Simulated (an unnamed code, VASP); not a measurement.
# Cross-check of GaN between VASP and the unnamed code, part 2 of 2

One calculation is typed for both programs; each brings its own data sets. How far apart do they land? The cell is taken from a series of runs on this material, whose earlier steps may have relaxed, scaled, displaced or heated it; both programs get it as it stands.

VASP 6.6.1 and the unnamed code.

So far: Set-up; VASP: dielectric response, PBEsol.

## (3) the unnamed code: dielectric response, PBEsol

Level of this step: the unnamed code beside VASP: Kohn-Sham DFT, plane waves, PBEsol (unnamed code).

The unnamed code runs on its PAW soft_1 files.

The same cell, functional and mesh now go to the unnamed code, which takes its cutoff from its data sets.

Contents of input.yaml:

```yaml
crystal:
  lattice:
    - [3.1972, 0.0, 0.0]
    - [-1.5986, 2.768856421, 0.0]
    - [0.0, 0.0, 5.207]
  atoms:
    - { symbol: Ga, position: [0.6666666667, 0.3333333333, 0.5912] }
    - { symbol: Ga, position: [0.3333333333, 0.6666666667, 0.0912] }
    - { symbol: "N", position: [0.6666666667, 0.3333333333, 0.9688] }
    - { symbol: "N", position: [0.3333333333, 0.6666666667, 0.4688] }
kpoints:
  mp_grid: { grid: [11, 11, 6] }
scf:
  occupations: { method: fixed }
hamiltonian:
  xc: pbesol
  pseudopotentials: { kind: paw, paw: { folder: soft_1 }, xc_functional: pbe }
dielectric:
  field_mesh: kpoints
```

The run is started by

```console
$ dft run input.yaml --threads 4 --pin off --max-ram 8192MiB --backend cpu --events-out ev --progress --plain --runs-dir out
```

Numbers of over 12 decimals in the logs are rounded to 6 here.

The program printed:

```text
Engine: dft, x86_64-unknown-linux-gnu
Pseudopotentials: kind: paw
Pseudopotential: Ga, paw, valence charge 13, recommended cutoff 420 eV (normal), soft_1/Ga.paw
Pseudopotential: N, paw, valence charge 5, recommended cutoff 420 eV (normal), soft_1/N.paw
Functional definition: PBEsol
  exchange = pbesol_x
  correlation = pbesol_c
Crystal: 4 atoms, lattice volume = 46.095 Å³
Basis set: ecut = 420 eV, 917 PW (Γ), exchange–correlation on 48×48×72 points (8 copies of the dense FFT grid, shifted against one another)
Bands: 22, of which v1, the nominal top of the filled ones, is band 18 counted from 1 (17 counted from 0)
Symmetry: 12 space group operations
k-points: 204 of 726 (irreducible under 2 space group operations, time reversal used)
Non-local potential: Ga, projectors of the file, l = 0: 2, l = 1: 2, l = 2: 3, l = 3: 1
Non-local potential: N, projectors of the file, l = 0: 2, l = 1: 2, l = 2: 1
PAW form: soft (Blöchl's): semilocal exchange-correlation on the pseudo side does not see the compensation charge
PAW frozen core: Ga, regenerated for the run's functional, and the local potential with it (the file was generated under x = pbe(κ = 0.804, μ = 0.219515), c = pbe(β = 0.066725))
PAW frozen core: N, regenerated for the run's functional, and the local potential with it (the file was generated under x = pbe(κ = 0.804, μ = 0.219515), c = pbe(β = 0.066725))
PAW one-centre angular grid: Ga, 590 points (default); XC on 64 Gauss nodes
PAW one-centre angular grid: N, 110 points (default); XC on 64 Gauss nodes
Initial density: superposition of atomic densities (chi_scale 0.1, normalization cell, long waves kept (reshape's long-wave potential 0.00 eV rms))
Initial wavefunctions: pseudopotential atomic-orbital guess
Functional: x = pbesol(κ = 0.804, μ = 0.123457), c = pbesol(β = 0.046)
SCF iter   1: F=—  HF=-8246.824540 eV  |F-HF|=—  |Δ(HF+E_count)|=         —  Δρ=1.03e-1  dr2=4.10e0  ethr=3.10e-3  ⟨swp⟩=4.0  Hψ=15779  notcnv=0  defer=34
preconditioner: auto → Resta (q_TF=auto, 2.618 Å⁻¹)  ε∞=4.8  [insulator: Δε(μ)=2.570 eV  Ē_g=16.737 eV  n_scr=22 (ndim 8)  ℏωp=32.8 eV  f_vac=0.000  ε∞_Penn≈4.8]
SCF iter   2: F=—  HF=-8245.818678 eV  |F-HF|=—  |Δ(HF+E_count)|=    1.01e0  Δρ=4.53e-2  dr2=4.96e-1  ethr=3.10e-3  ⟨swp⟩=2.1  Hψ=8329  notcnv=0  defer=170
SCF iter   3: F=—  HF=-8245.717360 eV  |F-HF|=—  |Δ(HF+E_count)|=   1.01e-1  Δρ=1.64e-2  dr2=9.27e-2  ethr=1.38e-3  ⟨swp⟩=2.0  Hψ=4904  notcnv=0  defer=408
SCF iter   4: F=—  HF=-8245.696053 eV  |F-HF|=—  |Δ(HF+E_count)|=   2.13e-2  Δρ=2.83e-3  dr2=4.66e-3  ethr=2.58e-4  ⟨swp⟩=3.0  Hψ=8497  notcnv=0  defer=408
SCF iter   5: F=—  HF=-8245.695170 eV  |F-HF|=—  |Δ(HF+E_count)|=   8.83e-4  Δρ=2.54e-3  dr2=1.68e-3  ethr=1.29e-5  ⟨swp⟩=2.0  Hψ=8544  notcnv=0  defer=408
SCF iter   6: F=—  HF=-8245.695651 eV  |F-HF|=—  |Δ(HF+E_count)|=   4.81e-4  Δρ=9.46e-4  dr2=2.79e-4  ethr=4.66e-6  ⟨swp⟩=3.0  Hψ=8069  notcnv=0  defer=408
SCF iter   7: F=—  HF=-8245.695757 eV  |F-HF|=—  |Δ(HF+E_count)|=   1.06e-4  Δρ=2.12e-4  dr2=1.70e-5  ethr=7.76e-7  ⟨swp⟩=2.0  Hψ=8062  notcnv=0  defer=146
SCF iter   8: F=—  HF=-8245.695764 eV  |F-HF|=—  |Δ(HF+E_count)|=   7.00e-6  Δρ=2.50e-5  dr2=2.32e-7  ethr=4.73e-8  ⟨swp⟩=2.0  Hψ=7925  notcnv=0
SCF iter   9: F=—  HF=-8245.695764 eV  |F-HF|=—  |Δ(HF+E_count)|=   4.49e-8  Δρ=2.24e-6  dr2=1.93e-9  ethr=6.44e-10  ⟨swp⟩=2.0  Hψ=7766  notcnv=0
SCF iter  10: F=-8245.695764 eV  HF=-8245.695764 eV  |F-HF|=1.09e-11  |Δ(HF+E_count)|=  9.71e-10  Δρ=2.36e-7  dr2=2.16e-11  ethr=1.00e-12  ⟨swp⟩=2.4  Hψ=17391  notcnv=0
SCF 1 converged in 10 iterations: F = -8245.695764 eV  dr2 = 2.16e-11
  greatest PAW one-centre occupation: 0.995 electrons in one spin orbital (limit 2), on the Ga atom at site 1 (counted from 0), in its partial waves of l = 2
NSCF: frozen V_eff on 6 k-points
DFPT response loops at Γ: preconditioner auto → Resta (q_TF=auto, 2.618 Å⁻¹)  ε∞=5.8 (no band partly filled); β = 1.00, the filter's whole step (`scf.mixing.beta` (0.50) is not read by the response loops at its default; to damp them type it under 1.00, their step now; it binds the ground state too); Broyden in place of MSR1
WARN: field response: the 11×11×6 k-mesh looks too coarse for the field response at k = (0.0000, 0.0000, 0.0000), direct gap 1.797 eV: take ε∞, Z* and everything formed from them as unconverged in the mesh. The response there varies over an interband length of 2.85 Å as this mesh's differences read it, which a coarse mesh reads short; the mesh's real-space period, 31.2 Å, is under 14 times that, 39.9 Å: field_mesh: auto, beside no phonons.dynamical_quadrupoles, solves it inside a basis that this mesh spans and, under method: fd, where it gets none, on a denser mesh; else type a denser kpoints.mp_grid, and compare
SCF converged after 10 iterations
Free energy (F): -8245.695764 eV
Harris-Foulkes:  -8245.695764 eV  (|F-HF|=1.09e-11)
Internal energy: -8245.695764 eV  (E = F + TS)
E sigma→0 (E₀):  -8245.695764 eV
Fermi energy:    9.403852 eV
--- Per-component energies (eV) ---
  E_band       = -19.897670
  E_kinetic    = 479.989739
  E_local      = -2846.978336  (includes V_loc(G=0)·N_el)
  E_nonlocal   = -107.591531
  E_hartree    = 1793.693895
  E_xc         = -242.270995
  E_vxc        = -260.858678  (∫ρ·V_xc dr)
  E_paw        = -4160.291615  (= ΣΔE_a)
  E_vpaw       = -871.848144  (= ΣTr[D̂ρ^β])
  E_aug_tail   = 0.001456  (compensation charges beyond the density's cutoff)
  E_ewald      = -3164.030533
  E_core_change = 1.782156  (= ΣΔE_core)
  E_smearing   = -0.000000  (= −TS)
  E_closure    = -0.000000  (closes the sum)
  Σ components = -8245.695764   (vs F -8245.695764, Δ=0.00e0)
--- Band table (eV; the first three rows and the last of 204) ---
  k-point 0: bands = [... 14 lower, 8.3758, 9.3791, 9.4039, 9.4039, 11.2013, 13.5129, 18.4498, 19.1534]
  k-point 1: bands = [... 14 lower, 8.4414, 8.5519, 9.3317, 9.3317, 11.9000, 13.5695, 18.2559, 19.1856]
  k-point 2: bands = [... 14 lower, 8.6233, 8.6233, 9.1371, 9.1371, 12.8923, 13.6652, 17.8520, 18.2674]
  k-point 203: bands = [... 14 lower, 5.5591, 5.9524, 7.4911, 7.9989, 14.9389, 15.6683, 16.4898, 17.4011]
--- Dielectric response (ions clamped): 2 representative field directions + reference, on 204 of 726 k-points (Σ response iterations 17) ---
  k mesh reduced under 2 symmetry operations, with k and −k counted as one. Each operation leaves every solved perturbation unchanged. A smaller set is not considered because the run solves the response to a homogeneous field
  ε∞ (high-frequency dielectric tensor):
        5.890182    -0.000000     0.000000
       -0.000000     5.890182     0.000000
       -0.000000     0.000000     6.085761
  Born effective charges Z* (e; rows j = field, columns β = displacement):
    site 0:
         2.61576   -0.00000   -0.00000
        -0.00000    2.61576    0.00000
         0.00000    0.00000    2.76039
    site 1:
         2.61576   -0.00000   -0.00000
        -0.00000    2.61576   -0.00000
        -0.00000    0.00000    2.76039
    site 2:
        -2.61576    0.00000    0.00000
         0.00000   -2.61576   -0.00000
        -0.00000    0.00000   -2.76039
    site 3:
        -2.61576    0.00000    0.00000
         0.00000   -2.61576    0.00000
         0.00000   -0.00000   -2.76039
  Z* charge neutrality: 4.485e-5 e pre-enforcement
  k-mesh period / interband length: 31.2 Å / 2.85 Å = 10.97 at k = (0.0000, 0.0000, 0.0000), direct gap 1.797 eV — UNDER 14: by this measure the k-mesh is too coarse for the response
```

Run time: 68 s. Hardware: 4 threads of Intel Xeon at 2.50GHz (Skylake/Cascade Lake), shared host; peak memory 1 GiB.

## (4) Side by side

Known differences besides the potentials themselves: fixed occupations in the unnamed code, narrow Gaussian smearing in VASP; the cutoff is 420 eV in the unnamed code and 520 eV in VASP; the unnamed code makes its cores anew for this functional, VASP keeps those of its PBE data sets; VASP's log repeats an internal error in its field response. Total energies have different zeros and are not compared.

The two programs side by side:

```tsv
quantity	unnamed code	VASP	difference
ε∞ xx	5.89	5.87	+0.27 %
ε∞ yy	5.89	5.87	+0.27 %
ε∞ zz	6.09	6.08	+0.02 %
```

## (5) Outcome

* difference in ε∞ xx (dielectric response, PBEsol): 0.27 %

In words: The difference in ε∞ xx is 0.27 % (dielectric response, PBEsol), within the 5 % picked in this series as the mark of a large difference. How closely two codes agree says nothing of how well the functional describes the real material.

[Lines on the potential files, build, host, timing and source positions are cut from VASP's logs without a mark.]

[Logs are printed without paths, hosts, clocks, repeated set-up lines and the standing remarks that a program may print on its own settings, such as how far it seeks lower states.]

[Hosts, paths, dates, database ids (printed as entryN), source tags and the programs' standing remarks are cut or masked in the printed files.]

[VASP runs that did not converge can be left out without a line of their own.]
